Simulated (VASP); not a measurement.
# LaSi2Rh3 (P6/mmm) in VASP: a series of runs, part 2 of 2

VASP 6.6.1. Earlier steps stand in the parts before.

### Step 3. Single point, PBEsol+D4

Input file INCAR:

```
SYSTEM = LaSi2Rh3
PREC = Accurate
ENCUT = 520
EDIFF = 1E-7
ISMEAR = 1
SIGMA = 0.2
LREAL = .FALSE.
LASPH = .TRUE.
NELM = 80
ALGO = Normal
ISIF = 2
LWAVE = .FALSE.
LCHARG = .TRUE.
GGA = PS
IVDW = 13
LELF = .TRUE.
LVHAR = .TRUE.
NBANDS = 41
```

Input file KPOINTS:

```
Automatic mesh
0
G
  5 5 6
  0 0 0
```

Input file POSCAR:

```
LaSi2Rh3
1.0
    5.6201080000      0.0000000000      0.0000000000
   -2.8100540000      4.8671563000      0.0000000000
    0.0000000000      0.0000000000      3.6453040000
La Si Rh
1 2 3
Direct
    0.0000000000      0.0000000000      0.0000000000
    0.6666666667      0.3333333333      0.0000000000
    0.3333333333      0.6666666667      0.0000000000
    0.5000000000      0.0000000000      0.5000000000
    0.0000000000      0.5000000000      0.5000000000
    0.5000000000      0.5000000000      0.5000000000
```

Potentials or basis: VASP PAW PBE potentials, release 64 (La, Si, Rh_pv).

On the command line:

```bash
$ cat potpaw_PBE.64/La/POTCAR potpaw_PBE.64/Si/POTCAR potpaw_PBE.64/Rh_pv/POTCAR > POTCAR
$ mpirun -np 1 vasp_std > vasp.out
```

OUTCAR:

```text
SYSTEM = LaSi2Rh3
   PREC = Accurate
   ENCUT = 520
   EDIFF = 1E-7
   ISMEAR = 1
   LREAL = .FALSE.
   LASPH = .TRUE.
   NELM = 80
   ISIF = 2
   GGA = PS
   IVDW = 13

 ion  position               nearest neighbor table
   1  0.000  0.000  0.000-   2 3.24   3 3.24   3 3.24   2 3.24   2 3.24   3 3.24   5 3.35   6 3.35
                             5 3.35   5 3.35   5 3.35   6 3.35   6 3.35   6 3.35   4 3.35   4 3.35
   2  0.667  0.333  0.000-   4 2.44   4 2.44   5 2.44   5 2.44   6 2.44   6 2.44   1 3.24   1 3.24
                             1 3.24
   3  0.333  0.667  0.000-   4 2.44   4 2.44   5 2.44   5 2.44   6 2.44   6 2.44   1 3.24   1 3.24
                             1 3.24
   4  0.500  0.000  0.500-   2 2.44   3 2.44   2 2.44   3 2.44   5 2.81   6 2.81   6 2.81   5 2.81
                             1 3.35   1 3.35   1 3.35   1 3.35
   5  0.000  0.500  0.500-   2 2.44   3 2.44   2 2.44   3 2.44   4 2.81   4 2.81   6 2.81   6 2.81
                             1 3.35   1 3.35   1 3.35   1 3.35
   6  0.500  0.500  0.500-   2 2.44   3 2.44   2 2.44   3 2.44   4 2.81   4 2.81   5 2.81   5 2.81
                             1 3.35   1 3.35   1 3.35   1 3.35

  LATTYP: Found a hexagonal cell.
 ALAT       =     5.6201080000
 C/A-ratio  =     0.6486181404

  Lattice vectors:

 A1 = (   5.6201080000,   0.0000000000,   0.0000000000)
 A2 = (  -2.8100540000,   4.8671563000,   0.0000000000)
 A3 = (   0.0000000000,   0.0000000000,   3.6453040000)

Analysis of symmetry for initial positions (statically):
=====================================================================
 Subroutine PRICEL returns:
 Original cell was already a primitive cell.

 Routine SETGRP: Setting up the symmetry group for a
 hexagonal supercell.

 Subroutine GETGRP returns: Found 24 space group operations
 (whereof 24 operations were pure point group operations)
 out of a pool of 24 trial point group operations.

The static configuration has the point symmetry D_6h.

Analysis of symmetry for dynamics (positions and initial velocities):
=====================================================================
 Subroutine PRICEL returns:
 Original cell was already a primitive cell.

 Routine SETGRP: Setting up the symmetry group for a
 hexagonal supercell.

 Subroutine GETGRP returns: Found 24 space group operations
[... 135 lines left out ...]
   LEPSILON=     F    determine dielectric tensor
   LRPA    =     F    only Hartree local field effects (RPA)
 non-spin polarized calculation
 Methfessel and Paxton  Order N= 1 SIGMA  =   0.20
  energy-cutoff  :      520.00
  volume of cell :       99.71
 maximum number of plane-waves:      2719
 NGX is ok and might be reduce to    42
   NGX = 21   NGY = 21   NGZ = 13

 number of electron      64.0000012 magnetization

 Free energy of the ion-electron system (eV)
  ---------------------------------------------------
  ext. energy  EPLUGINS =         0.00000000
  ---------------------------------------------------
  free energy    TOTEN  =       -47.50490330 eV

  energy without entropy =      -47.50022344  energy(sigma->0) =      -47.50334335

 E-fermi :  10.5874     XC(G=0): -12.2370

 val. band max:       10.5767972923   @ k =   0.2000   0.0000   0.3333
 cond. band min:      10.6114969488   @ k =   0.4000   0.0000   0.3333
 fundamental gap:      0.0346996565
 Fermi energy:        10.5873638531

 k-point     1 :       0.0000    0.0000    0.0000
  band No.  band energies     occupation
      1     -36.1897      2.00000
      2     -35.9111      2.00000
      3     -35.9111      2.00000
      4     -35.8723      2.00000
      5     -35.8303      2.00000
      6     -35.8303      2.00000
[... 869 lines left out ...]
     40      13.2432     -0.00000
     41      13.3055     -0.00000

------------------------ aborting loop because EDIFF is reached ----------------------------------------

  DFT-D4 for vdW energy calculation

  Edisp (eV):   -2.06791

  FORCE on cell =-STRESS in cart. coord.  units (eV):
  Direction    XX          YY          ZZ          XY          YZ          ZX
  --------------------------------------------------------------------------------------
  -------------------------------------------------------------------------------------
  Total      -4.46289    -4.46289    -3.08405     0.00000     0.00000    -0.00000
  in kB     -71.70887   -71.70887   -49.55391     0.00000     0.00000    -0.00000
  external pressure =      -64.32 kB  Pullay stress =        0.00 kB

 VOLUME and BASIS-vectors are now :
 -----------------------------------------------------------------------------
  energy-cutoff  :      520.00
  volume of cell :       99.71
      direct lattice vectors                 reciprocal lattice vectors
     5.620108000  0.000000000  0.000000000     0.177932524  0.102729390  0.000000000
    -2.810054000  4.867156300  0.000000000     0.000000000  0.205458781  0.000000000
     0.000000000  0.000000000  3.645304000     0.000000000  0.000000000  0.274325543

 POSITION                                       TOTAL-FORCE (eV/Angst)
 -----------------------------------------------------------------------------------
      0.00000      0.00000      0.00000         0.000000      0.000000      0.000000
      2.81005      1.62239      0.00000        -0.000000      0.000000      0.000000
     -0.00000      3.24477      0.00000         0.000000      0.000000      0.000000
      2.81005      0.00000      1.82265         0.000000      0.000000      0.000000
     -1.40503      2.43358      1.82265         0.000000      0.000000      0.000000
      1.40503      2.43358      1.82265         0.000000      0.000000      0.000000
 -----------------------------------------------------------------------------------
    total drift:                                0.000000     -0.000000     -0.000000

  FREE ENERGIE OF THE ION-ELECTRON SYSTEM (eV)
  ---------------------------------------------------
  free  energy   TOTEN  =       -49.5728143401 eV

  energy  without entropy=      -49.5681344766  energy(sigma->0) =      -49.57125439
```

OSZICAR:

```text
N       E                     dE             d eps       ncg     rms          rms(c)
DAV:   1     0.660911525240E+03    0.66091E+03   -0.33235E+04  2192   0.222E+03
DAV:   2     0.388930342607E+02   -0.62202E+03   -0.58044E+03  1681   0.494E+02
DAV:   3    -0.429749861328E+02   -0.81868E+02   -0.72347E+02  2176   0.149E+02
DAV:   4    -0.497983264108E+02   -0.68233E+01   -0.65461E+01  2937   0.487E+01
DAV:   5    -0.500249495103E+02   -0.22662E+00   -0.22548E+00  2401   0.686E+00    0.213E+01
DAV:   6    -0.490769803002E+02    0.94797E+00   -0.34384E+01  2296   0.336E+01    0.884E+00
DAV:   7    -0.475629301510E+02    0.15141E+01   -0.97473E+00  2493   0.187E+01    0.524E+00
DAV:   8    -0.475376665793E+02    0.25264E-01   -0.10097E+00  2648   0.455E+00    0.170E+00
DAV:   9    -0.475047896917E+02    0.32877E-01   -0.13447E-01  2525   0.234E+00    0.405E-01
DAV:  10    -0.475047150908E+02    0.74601E-04   -0.61331E-03  2496   0.410E-01    0.160E-01
DAV:  11    -0.475048481058E+02   -0.13302E-03   -0.67404E-04  2735   0.156E-01    0.573E-02
DAV:  12    -0.475048808671E+02   -0.32761E-04   -0.92371E-05  2664   0.452E-02    0.210E-02
DAV:  13    -0.475048954552E+02   -0.14588E-04   -0.74219E-05  2559   0.392E-02    0.113E-02
DAV:  14    -0.475049010101E+02   -0.55549E-05   -0.26112E-05  2136   0.173E-02    0.573E-03
DAV:  15    -0.475049027449E+02   -0.17347E-05   -0.10891E-05  2615   0.124E-02    0.342E-03
DAV:  16    -0.475049032312E+02   -0.48637E-06   -0.38118E-06  2080   0.812E-03    0.122E-03
DAV:  17    -0.475049033004E+02   -0.69113E-07   -0.33573E-07  2007   0.355E-03
   1 F= -.49572814E+02 E0= -.49571254E+02  d E =-.467986E-02
```

Run time: 3.4 min. Hardware: 1 thread of AMD EPYC 7R13, shared host; peak memory 0.24 GiB.

Results:

```yaml
Free_energy: -49.5728 eV
Pressure: -6.4 GPa
Band_gap_on_the_k_mesh: zero (band 32 reaches 11.56 eV, above the bottom of band 33 at 9.45 eV)
Dispersion_energy_per_atom: -0.345 eV
```

Caveat: the PAW data sets were made with another functional, which shifts forces and pressure a little; spin-orbit coupling is left out, which moves the levels of the heavy elements; pairwise dispersion overbinds metals, which lowers pressure and volume.

### Step 4. Single point, PBEsol+D4

Input file INCAR:

```
  PREC = Accurate
  ENCUT = 520
  EDIFF = 1E-6
  ISMEAR = 1
  SIGMA = 0.2
  LREAL = False
  LASPH = True
  NELM = 60
  ALGO = Normal
  ISIF = 2
  LWAVE = False
  LCHARG = False
  GGA = PS
  IVDW = 13
  NBANDS = 41
```

Input file KPOINTS:

```
regular mesh
0
Gamma
  6 6 8
```

POSCAR is that of step 3.

On the command line:

```bash
$ cat potpaw_PBE.64/La/POTCAR potpaw_PBE.64/Si/POTCAR potpaw_PBE.64/Rh_pv/POTCAR > POTCAR
$ mpirun -np 1 vasp_std > vasp.out
```

Wall time 5.9 min (1 thread of AMD EPYC 7R13, shared host); peak memory 0.28 GiB.

Results (log left out):

```yaml
Free_energy: -49.6498 eV
Pressure: -6.5 GPa
Band_gap_on_the_k_mesh: zero (band 32 reaches 11.38 eV, above the bottom of band 33 at 9.42 eV)
Dispersion_energy_per_atom: -0.345 eV
```

Stress tensor (GPa, compression positive):
```
-7.04  0.00  0.00
 0.00 -7.04  0.00
 0.00  0.00 -5.39
```

Levels at points of the mesh, in eV from the Fermi level:
```
           k point  band 28  band 29  band 30  band 31  band 32  band 33  band 34  band 35  band 36  band 37
(0.00, 0.00, 0.00)    -1.39    -1.17    -0.28    -0.28    -0.15     0.36     1.24     1.58     1.58     2.10
(0.50, 0.00, 0.00)    -2.37    -2.09    -1.38    -1.24     0.53     0.83     1.44     1.74     1.77     2.28
(0.00, 0.00, 0.50)    -1.61    -1.57    -1.57    -1.12    -1.12    -0.61    -0.61     0.37     2.09     2.36
(0.50, 0.00, 0.50)    -1.97    -1.84    -1.52    -1.51    -1.31    -1.03     1.33     1.62     2.28     2.39
```

Caveat: the PAW data sets were made with another functional, which shifts forces and pressure a little; spin-orbit coupling is left out, which moves the levels of the heavy elements; pairwise dispersion overbinds metals, which lowers pressure and volume.

### Step 5. The runs side by side

| k mesh | gap on the mesh (eV) | pressure (GPa) |
| --- | --- | --- |
| 4 × 4 × 5 | none | -6.6 |
| 5 × 5 × 6 | none | -6.4 |
| 6 × 6 × 8 | none | -6.5 |

Alike in all rows: task single point; level PBEsol+D4; potentials or basis VASP PAW PBE potentials, release 64 (La, Si, Rh_pv); no spin polarisation; cell as given; cutoff (eV) 520; smearing methfessel-paxton 0.2 eV.

Every run on the cell as given and a fine mesh finds a metal.

Caveats: the PAW data sets were made with another functional, which shifts forces and pressure a little; spin-orbit coupling is left out, which moves the levels of the heavy elements; pairwise dispersion overbinds metals, which lowers pressure and volume.

Total energies depend on the potentials used, so only differences within one code and one set of settings carry meaning.
